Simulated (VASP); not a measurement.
## Interstitial C in a supercell of Zn (Zinc)

Wanted: what interstitial C costs in Zn (Zinc) and how the lattice relaxes round it. The start is a cell from a database of measured crystal structures.

Program: VASP 6.6.1. Level of theory: PBEsol; plane waves and PAW (Zn), in the first sound run; inputs show where later runs differ. Results are calculated unless marked as measured.

This is a report of a sequence of runs, with most program output left out.

The database entry behind the starting cell differs from later determinations by our own check (about 0.3 % long), so it need not match the best structure at ambient conditions.

## (1) The host crystal

The structure is hexagonal, space group P6_3/mmc (No. 194). Conventional cell: a = 2.670 Å, b = 2.670 Å, c = 4.966 Å, α = 90.00°, β = 90.00°, γ = 120.00°. Nearest to Zn lie 12 Zn at 2.67 to 2.92 Å.

Coordinates:

```
Zn
1.0
     2.67000    0.00000    0.00000
    -1.33500    2.31229    0.00000
     0.00000    0.00000    4.96600
Zn
2
Cartesian
  1.3350 0.7708 3.7245
  0.0000 1.5415 1.2415
```

## (2) Relaxing the host crystal

Cell and atoms are relaxed first, so that later runs start from this functional's own cell.

INCAR

```
SYSTEM = Zn
PREC = Accurate
ENCUT = 400
EDIFF = 1E-06
NELM = 120
ISMEAR = 0
SIGMA = 0.05
LREAL = .FALSE.
ALGO = Normal
GGA = PS
NBANDS = 18
LORBIT = 11
LWAVE = .FALSE.
LCHARG = .FALSE.
KPAR = 4
IBRION = 2
NSW = 40
ISIF = 3
EDIFFG = -0.02
POTIM = 0.4
```

POSCAR

```
Zn
1.0
    2.6700000000      0.0000000000      0.0000000000
   -1.3350000000      2.3122878281      0.0000000000
    0.0000000000      0.0000000000      4.9660000000
Zn
2
Direct
    0.6666666667      0.3333333333      0.7500000000
    0.3333333333      0.6666666667      0.2500000000
```

KPOINTS

```
Automatic mesh
0
Gamma
8 8 4
0 0 0
```

The projector-augmented-wave data sets are Zn (PBE family, release 64).

The run is started by

```console
$ mpirun -np 4 vasp_std
```

It took 11 s on 4 MPI ranks of Intel Xeon 6975P-C (Granite Rapids), shared host; peak memory 0.59 GiB; 40 s of CPU time.

The k-mesh is coarse for a metal. The PAW data sets were made with PBE, which is usual practice but a small mismatch for other functionals. After so large a change of volume the plane waves of the start cell no longer fit, so the final stress carries a basis-set error. The run keeps the 24 symmetry operations of its start, so it cannot find a distortion of lower symmetry.

The steps of the relaxation:

```
step  energy less that of the first step (eV)  largest force (eV/Å)  pressure (GPa)  volume (Å³)
   1                                   0.0000                0.0000           -5.78        30.66
   2                                  -0.0478                0.0000           -1.16        28.74
   3                                  -0.0510                0.0000            0.94        28.09
   4                                  -0.0673                0.0000            1.46        27.66
   5                                  -0.0601                0.0000            7.06        26.30
   6                                  -0.0868                0.0000            3.07        27.15
   7                                  -0.0881                0.0000            4.77        26.73
   8                                  -0.0909                0.0000            3.98        26.92
   9                                  -0.1010                0.0000            0.20        27.85
  10                                  -0.1026                0.0000            1.19        27.59
  11                                  -0.1045                0.0000            0.05        27.88
```

```
conventional cell, symmetrised  before  after   change
                         a (Å)   2.670  2.683   +0.5 %
                         b (Å)   2.670  2.683   +0.5 %
                         c (Å)   4.966  4.471  -10.0 %
              volume (Å³/atom)   15.33  13.94   -9.1 %
```

Final coordinates:

```
Zn
1.0
     2.68318    0.00000    0.00000
    -1.34159    2.32370    0.00000
     0.00000    0.00000    4.47115
Zn
2
Direct
  0.66667 0.33333 0.75000
  0.33333 0.66667 0.25000
```

This step gave:

| Property | Result |
| --- | --- |
| electronic cycles | 82 |
| electrons | 24 |
| free energy (TOTEN) | -3.206 eV |
| energy at zero smearing | -3.206 eV |
| Fermi energy | 3.583 eV |
| labelled metallic, from the levels on this mesh | yes |

The run ended after 11 ionic steps, 0.105 eV below its first step, once forces and stress met EDIFFG = -0.02.

An edge changed by 10 % against the database cell. In a metal the coarse mesh may share the blame.

## (3) Relax the host again, on a new basis

The volume changed by more than 5 %, so the plane waves of the start no longer fit; a second relaxation removes that error.

Edit INCAR of step 2 so:

```diff
@@ -16,3 +16,3 @@
 IBRION = 2
-NSW = 40
+NSW = 30
 ISIF = 3
```

POSCAR

```
Zn
1.0
    2.6831820214      0.0000000000      0.0000000000
   -1.3415910107      2.3237037935      0.0000000000
    0.0000000000      0.0000000000      4.4711499457
Zn
2
Direct
    0.6666666667      0.3333333333      0.7500000000
    0.3333333333      0.6666666667      0.2500000000
```

KPOINTS is that of step 2.

The run is started by

```console
$ mpirun -np 4 vasp_std
```

The job ended after 2.6 s (4 MPI ranks; peak memory 0.51 GiB; 7.7 s of CPU time).

Relaxation path:

```
step  energy less that of the first step (eV)  largest force (eV/Å)  pressure (GPa)  volume (Å³)
   1                                   0.0000                0.0000           -0.13        27.88
   2                                  -0.0001                0.0000            0.04        27.84
```

```
conventional cell, symmetrised  before  after  change
                         a (Å)   2.683  2.683  -0.0 %
                         b (Å)   2.683  2.683  -0.0 %
                         c (Å)   4.471  4.466  -0.1 %
              volume (Å³/atom)   13.94  13.92  -0.1 %
```

The relaxed structure:

```
Zn
1.0
     2.68303    0.00000    0.00000
    -1.34152    2.32358    0.00000
     0.00000    0.00000    4.46566
Zn
2
Direct
  0.66667 0.33333 0.75000
  0.33333 0.66667 0.25000
```

Numbers from this step:

| Property | Result |
| --- | --- |
| electronic cycles | 16 |
| free energy (TOTEN) | -3.199 eV |
| energy at zero smearing | -3.199 eV |
| Fermi energy | 3.593 eV |

The run ended after 2 ionic steps, 0.000 eV below its first step, once forces and stress met EDIFFG = -0.02.

## (4) The supercell without the defect

System of this step: Zn (Zinc). The structure is hexagonal, space group P6_3/mmc (No. 194). Conventional cell: a = 2.683 Å, b = 2.683 Å, c = 4.466 Å, α = 90.00°, β = 90.00°, γ = 120.00°. Zn has 12 Zn at 2.68 to 2.72 Å nearest.

The same cell, mesh and cutoff without the defect give the energy to subtract and, in a gapped host, the band edges to count from, so that most errors cancel.

INCAR

```
SYSTEM = Zn
PREC = Normal
ENCUT = 400
EDIFF = 1E-05
NELM = 120
ISMEAR = 1
SIGMA = 0.2
LREAL = Auto
ALGO = Fast
GGA = PS
LORBIT = 11
LWAVE = .FALSE.
LCHARG = .FALSE.
KPAR = 4
```

POSCAR

```
Zn
1.0
    8.0491017816      0.0000000000      0.0000000000
   -4.0245508908      6.9707266203      0.0000000000
    0.0000000000      0.0000000000      8.9313288168
Zn
36
Direct
    0.2222222222      0.1111111111      0.3750000000
    0.2222222222      0.1111111111      0.8750000000
    0.2222222222      0.4444444444      0.3750000000
    0.2222222222      0.4444444444      0.8750000000
    0.2222222222      0.7777777778      0.3750000000
    0.2222222222      0.7777777778      0.8750000000
    0.5555555556      0.1111111111      0.3750000000
    0.5555555556      0.1111111111      0.8750000000
    0.5555555556      0.4444444444      0.3750000000
    0.5555555556      0.4444444444      0.8750000000
    0.5555555556      0.7777777778      0.3750000000
    0.5555555556      0.7777777778      0.8750000000
    0.8888888889      0.1111111111      0.3750000000
    0.8888888889      0.1111111111      0.8750000000
    0.8888888889      0.4444444444      0.3750000000
    0.8888888889      0.4444444444      0.8750000000
    0.8888888889      0.7777777778      0.3750000000
    0.8888888889      0.7777777778      0.8750000000
    0.1111111111      0.2222222222      0.1250000000
    0.1111111111      0.2222222222      0.6250000000
    0.1111111111      0.5555555556      0.1250000000
    0.1111111111      0.5555555556      0.6250000000
    0.1111111111      0.8888888889      0.1250000000
    0.1111111111      0.8888888889      0.6250000000
    0.4444444444      0.2222222222      0.1250000000
    0.4444444444      0.2222222222      0.6250000000
    0.4444444444      0.5555555556      0.1250000000
    0.4444444444      0.5555555556      0.6250000000
    0.4444444444      0.8888888889      0.1250000000
    0.4444444444      0.8888888889      0.6250000000
    0.7777777778      0.2222222222      0.1250000000
    0.7777777778      0.2222222222      0.6250000000
    0.7777777778      0.5555555556      0.1250000000
    0.7777777778      0.5555555556      0.6250000000
    0.7777777778      0.8888888889      0.1250000000
    0.7777777778      0.8888888889      0.6250000000
```

KPOINTS

```
Automatic mesh
0
Gamma
5 5 4
0 0 0
```

The run is started by

```console
$ mpirun -np 4 vasp_std
```

Elapsed: 2.3 min, on 4 MPI ranks; peak memory 3.3 GiB.

This step gave:

```yaml
electronic_cycles: 12
electrons: 432
free_energy_toten: -56.6341 eV
energy_at_zero_smearing: -56.6347 eV
fermi_energy: 3.700 eV
```

The host is treated as a metal, as its relaxation found a gap under 0.3 eV or none, and only the neutral defect is run.

## (5) Reference C

This step: PBEsol; plane waves and PAW (C) (VASP 6.6.1).

System of this step: C. Symmetry: Fd-3m, No. 227, cubic system. Conventional cell: a = 3.570 Å, b = 3.570 Å, c = 3.570 Å, α = 90.00°, β = 90.00°, γ = 90.00°. Nearest to C lie 4 C at 1.55 Å.

The reference for C is its crystal, relaxed at the cutoff of the large cell.

INCAR

```
SYSTEM = C
PREC = Normal
ENCUT = 400
EDIFF = 1E-05
NELM = 120
ISMEAR = 0
SIGMA = 0.1
LREAL = Auto
ALGO = Fast
GGA = PS
NBANDS = 10
LORBIT = 11
LWAVE = .FALSE.
LCHARG = .FALSE.
KPAR = 4
IBRION = 2
NSW = 25
ISIF = 3
EDIFFG = -0.02
POTIM = 0.4
```

POSCAR

```
C
1.0
    0.0000000000      1.7850000000      1.7850000000
    1.7850000000      0.0000000000      1.7850000000
    1.7850000000      1.7850000000      0.0000000000
C
2
Direct
    0.0000000000      0.0000000000      0.0000000000
    0.2500000000      0.2500000000      0.2500000000
```

KPOINTS

```
Automatic mesh
0
Gamma
13 13 13
0 0 0
```

Potentials, in the order of the species: C (PBE family, release 64).

The run is started by

```console
$ mpirun -np 4 vasp_std
```

Elapsed: 1.6 s, on 4 MPI ranks; peak memory 0.38 GiB.

The gap is read on the k-mesh alone, so it is an upper bound where the band edges lie off the mesh. The run keeps the 48 symmetry operations of its start, so it cannot find a distortion of lower symmetry.

The steps of the relaxation:

```
step  energy less that of the first step (eV)  largest force (eV/Å)  pressure (GPa)  volume (Å³)
   1                                   0.0000                0.0000           -9.41        11.37
   2                                  -0.0007                0.0000            9.66        10.94
   3                                  -0.0068                0.0000           -0.03        11.15
```

```
conventional cell, symmetrised  before  after  change
                         a (Å)   3.570  3.546  -0.7 %
                         b (Å)   3.570  3.546  -0.7 %
                         c (Å)   3.570  3.546  -0.7 %
              volume (Å³/atom)    5.69   5.57  -2.0 %
```

Final coordinates:

```xyz
2
Lattice="0.0000 1.7730 1.7730 1.7730 0.0000 1.7730 1.7730 1.7730 0.0000" Properties=species:S:1:pos:R:3 pbc="T T T"
C     0.0000    0.0000    0.0000
C     0.8865    0.8865    0.8865
```

This step gave:

```
electronic cycles                               : 18
electrons                                       : 8
free energy (TOTEN)                             : -19.26 eV
Fermi energy                                    : 10.47 eV
labelled metallic, from the levels on this mesh : no
gap on the k-mesh                               : 4.030 eV
least direct gap on the k-mesh                  : 5.583 eV
```

The run ended after 3 ionic steps, 0.007 eV below its first step, once forces and stress met EDIFFG = -0.02.

Energy at zero smearing: -19.26447 eV.

## (6) Relaxing the defect

This step: PBEsol; plane waves and PAW (Zn, C) (VASP 6.6.1).

System of this step: Zn36C (Zinc). The cell holds 37 atoms: 36 Zn and 1 C. Its edges and angles: a = 8.049 Å, b = 8.049 Å, c = 8.931 Å, α = 90.0°, β = 90.0°, γ = 120.0°. It derives from Zn (Zinc). Nearest the centre at fractional (0.000, 0.000, 0.000): C37 at 0.00 Å, Zn19 at 1.91 Å, Zn18 at 1.91 Å, Zn23 at 1.91 Å, Zn2 at 1.91 Å, Zn35 at 1.91 Å, Zn14 at 1.91 Å, Zn33 at 3.29 Å.

The host is treated as a metal, since its gap is under 0.3 eV or closed. The run keeps 12 symmetry operations, which cuts the number of k-points but bars distortions that break them. The atoms relax at the host's fixed cell.

INCAR

```
SYSTEM = Zn36C
PREC = Normal
ENCUT = 400
EDIFF = 1E-05
NELM = 120
ISMEAR = 1
SIGMA = 0.2
LREAL = Auto
ALGO = Fast
GGA = PS
LORBIT = 11
LWAVE = .FALSE.
LCHARG = .TRUE.
KPAR = 4
IBRION = 2
NSW = 50
ISIF = 2
EDIFFG = -0.03
POTIM = 0.4
MAXMIX = 40
ISYM = 2
```

POSCAR

```
Zn36C
1.0
    8.0491017816      0.0000000000      0.0000000000
   -4.0245508908      6.9707266203      0.0000000000
    0.0000000000      0.0000000000      8.9313288168
Zn C
36 1
Direct
    0.2222222200      0.1111111100      0.3750000000
    0.2222222200      0.1111111100      0.8750000000
    0.2222222200      0.4444444400      0.3750000000
    0.2222222200      0.4444444400      0.8750000000
    0.2222222200      0.7777777800      0.3750000000
    0.2222222200      0.7777777800      0.8750000000
    0.5555555600      0.1111111100      0.3750000000
    0.5555555600      0.1111111100      0.8750000000
    0.5555555600      0.4444444400      0.3750000000
    0.5555555600      0.4444444400      0.8750000000
    0.5555555600      0.7777777800      0.3750000000
    0.5555555600      0.7777777800      0.8750000000
    0.8888888900      0.1111111100      0.3750000000
    0.8888888900      0.1111111100      0.8750000000
    0.8888888900      0.4444444400      0.3750000000
    0.8888888900      0.4444444400      0.8750000000
    0.8888888900      0.7777777800      0.3750000000
    0.8888888900      0.7777777800      0.8750000000
    0.1111111100      0.2222222200      0.1250000000
    0.1111111100      0.2222222200      0.6250000000
    0.1111111100      0.5555555600      0.1250000000
    0.1111111100      0.5555555600      0.6250000000
    0.1111111100      0.8888888900      0.1250000000
    0.1111111100      0.8888888900      0.6250000000
    0.4444444400      0.2222222200      0.1250000000
    0.4444444400      0.2222222200      0.6250000000
    0.4444444400      0.5555555600      0.1250000000
    0.4444444400      0.5555555600      0.6250000000
    0.4444444400      0.8888888900      0.1250000000
    0.4444444400      0.8888888900      0.6250000000
    0.7777777800      0.2222222200      0.1250000000
    0.7777777800      0.2222222200      0.6250000000
    0.7777777800      0.5555555600      0.1250000000
    0.7777777800      0.5555555600      0.6250000000
    0.7777777800      0.8888888900      0.1250000000
    0.7777777800      0.8888888900      0.6250000000
    0.0000000000      0.0000000000      0.0000000000
```

KPOINTS

```
Automatic mesh
0
Gamma
5 5 4
0 0 0
```

Potentials, in the order of the species: Zn and C (PBE family, release 64).

The run is started by

```console
$ mpirun -np 4 vasp_std
```

Elapsed: 15 min, on 4 MPI ranks; peak memory 3.9 GiB; 61 min of CPU time.

The run keeps the 12 symmetry operations of its start, so it cannot find a distortion of lower symmetry.

Step by step:

```
step  energy less that of the first step (eV)  largest force (eV/Å)
   1                                   0.0000                2.2839
   2                                  -0.8142                0.7157
   3                                  -0.9375                0.2268
   4                                  -0.9384                0.2189
   5                                  -0.9670                0.1553
   6                                  -1.0041                0.1020
   7                                  -1.0108                0.0629
   8                                  -1.0163                0.0447
   9                                  -1.0166                0.0510
  10                                  -1.0189                0.0334
  11                                  -1.0195                0.0293
```

The atoms that moved most (Å):

```
atom      dx      dy      dz  length
Zn19   0.000   0.089   0.122   0.151
Zn18   0.000  -0.089  -0.122   0.151
Zn14  -0.077   0.044  -0.122   0.151
Zn23   0.077  -0.044   0.122   0.151
 Zn2   0.077   0.044  -0.122   0.151
Zn35  -0.077  -0.044   0.122   0.151
 Zn4   0.000   0.034  -0.070   0.078
Zn33   0.000  -0.034   0.070   0.078
```

The relaxed structure:

```
Zn C
1.0
     8.04910    0.00000    0.00000
    -4.02455    6.97073    0.00000
     0.00000    0.00000    8.93133
Zn C
36 1
Direct
  0.22263 0.11131 0.37757
  0.23496 0.11748 0.86139
  0.22314 0.44629 0.37922
  0.22465 0.44930 0.86717
  0.22314 0.77686 0.37922
  0.22465 0.77535 0.86717
  0.55458 0.10916 0.37674
  0.55562 0.11124 0.87847
  0.55458 0.44542 0.37674
  0.55562 0.44438 0.87847
  0.55371 0.77686 0.37922
  0.55070 0.77535 0.86717
  0.88869 0.11131 0.37757
  0.88252 0.11748 0.86139
  0.89084 0.44542 0.37674
  0.88876 0.44438 0.87847
  0.88869 0.77737 0.37757
  0.88252 0.76504 0.86139
  0.11748 0.23496 0.13861
  0.11131 0.22263 0.62243
  0.11124 0.55562 0.12153
  0.10916 0.55458 0.62326
  0.11748 0.88252 0.13861
  0.11131 0.88869 0.62243
  0.44930 0.22465 0.13283
  0.44629 0.22314 0.62078
  0.44438 0.55562 0.12153
  0.44542 0.55458 0.62326
  0.44438 0.88876 0.12153
  0.44542 0.89084 0.62326
  0.77535 0.22465 0.13283
  0.77686 0.22314 0.62078
  0.77535 0.55070 0.13283
  0.77686 0.55371 0.62078
  0.76504 0.88252 0.13861
  0.77737 0.88869 0.62243
  0.00000 0.00000 0.00000
```

This step gave:

```yaml
electronic_cycles: 73
electrons: 436
free_energy_toten: -62.9191 eV
energy_at_zero_smearing: -62.9217 eV
fermi_energy: 3.850 eV
labelled_metallic_from_the_levels_on_this_mesh: yes
```

Valence density in the ac plane at fractional y = 0.000, through the centre, with atoms of C within 0.45 Å of it. It is the smooth field of the valence electrons, not physical close to the nuclei.

Values in e/Å³, 13 rows by 16 columns, each cell a mean:
```
1.3 0.8 0.3 0.2 0.2 0.1 0.2 0.3 0.3 0.2 0.1 0.1 0.2 0.3 0.5 1.1
0.3 0.3 0.5 0.4 0.3 0.2 0.2 0.5 0.6 0.3 0.2 0.2 0.4 0.5 0.4 0.3
0.1 0.2 0.3 0.3 0.2 0.2 0.2 0.3 0.3 0.2 0.2 0.2 0.3 0.3 0.2 0.1
0.1 0.2 0.3 0.3 0.2 0.1 0.2 0.2 0.3 0.2 0.1 0.2 0.2 0.3 0.2 0.1
0.2 0.3 0.6 0.5 0.2 0.2 0.2 0.5 0.7 0.3 0.2 0.2 0.4 0.6 0.4 0.2
0.2 0.2 0.4 0.4 0.2 0.2 0.2 0.4 0.4 0.3 0.2 0.2 0.3 0.4 0.3 0.2
0.1 0.2 0.2 0.2 0.2 0.1 0.2 0.2 0.2 0.2 0.1 0.1 0.2 0.3 0.2 0.1
0.2 0.3 0.5 0.5 0.2 0.2 0.2 0.5 0.6 0.3 0.2 0.2 0.4 0.6 0.4 0.2
0.2 0.3 0.5 0.4 0.2 0.2 0.2 0.4 0.5 0.3 0.2 0.2 0.3 0.5 0.3 0.2
0.1 0.2 0.2 0.2 0.2 0.1 0.1 0.2 0.2 0.2 0.1 0.1 0.2 0.3 0.2 0.1
0.2 0.2 0.4 0.4 0.2 0.2 0.2 0.3 0.4 0.2 0.2 0.2 0.3 0.4 0.3 0.2
0.5 0.4 0.4 0.4 0.2 0.2 0.2 0.5 0.6 0.3 0.2 0.2 0.3 0.4 0.4 0.5
1.4 0.9 0.3 0.2 0.1 0.1 0.2 0.2 0.3 0.2 0.1 0.1 0.2 0.2 0.6 1.3
```
Columns run along a (8.0 Å), rows up along c (8.9 Å). Atoms in or near the plane, at fractional coordinates: C at (0.00, 0.00).

The run ended after 11 ionic steps, 1.020 eV below its first step, once the forces on the free atoms met EDIFFG = -0.03.

C hardly moves from its start, within the 12 symmetry operations kept, and its nearest atoms are 6 Zn at 2.05 Å.

## (7) Putting the energies together

This step: point defect, PBEsol; plane waves and PAW (VASP 6.6.1).

No new run; the numbers come from the runs before.

This step gave:

- formation energy of the neutral defect: 3.345 eV

Formation energy:

```
formation energy (eV)  largest move (Å)
                3.345            0.1505
```

E_f is E(defect cell) less E(perfect cell), corrected for the atoms exchanged with their references.

References, in eV an atom: C -9.632 (crystal Fd-3m) and Zn -1.573 (the host). They were run at the supercell's cutoff and functional, without U, and count both elements from their own phases.

## (8) Outcome

* formation energy at charge 0: 3.345 eV

In words: Interstitial C costs 3.35 eV at the one site run, which need not be the lowest, with every exchanged atom at the energy of its element. C hardly moves from its start, within the 12 symmetry operations kept, and its nearest atoms are 6 Zn at 2.05 Å. With metallic smearing the value can move by tenths of an eV with the k mesh. Carbon counts from diamond, not from graphite, the stable form. The supercell of 36 atoms is small, so interactions between images remain.

[Lines on the potential files, build, host, timing and source positions are cut from VASP's logs without a mark.]

[Logs are printed without paths, hosts, clocks, repeated set-up lines and the standing remarks that a program may print on its own settings, such as how far it seeks lower states.]

[Hosts, paths, dates, database ids (printed as entryN), source tags and the programs' standing remarks are cut or masked in the printed files.]

[In band tables of VASP the shares of atoms and orbitals are scaled to a sum of 1 inside the atoms' spheres.]

[Runs that stopped without an error message from VASP are left out.]
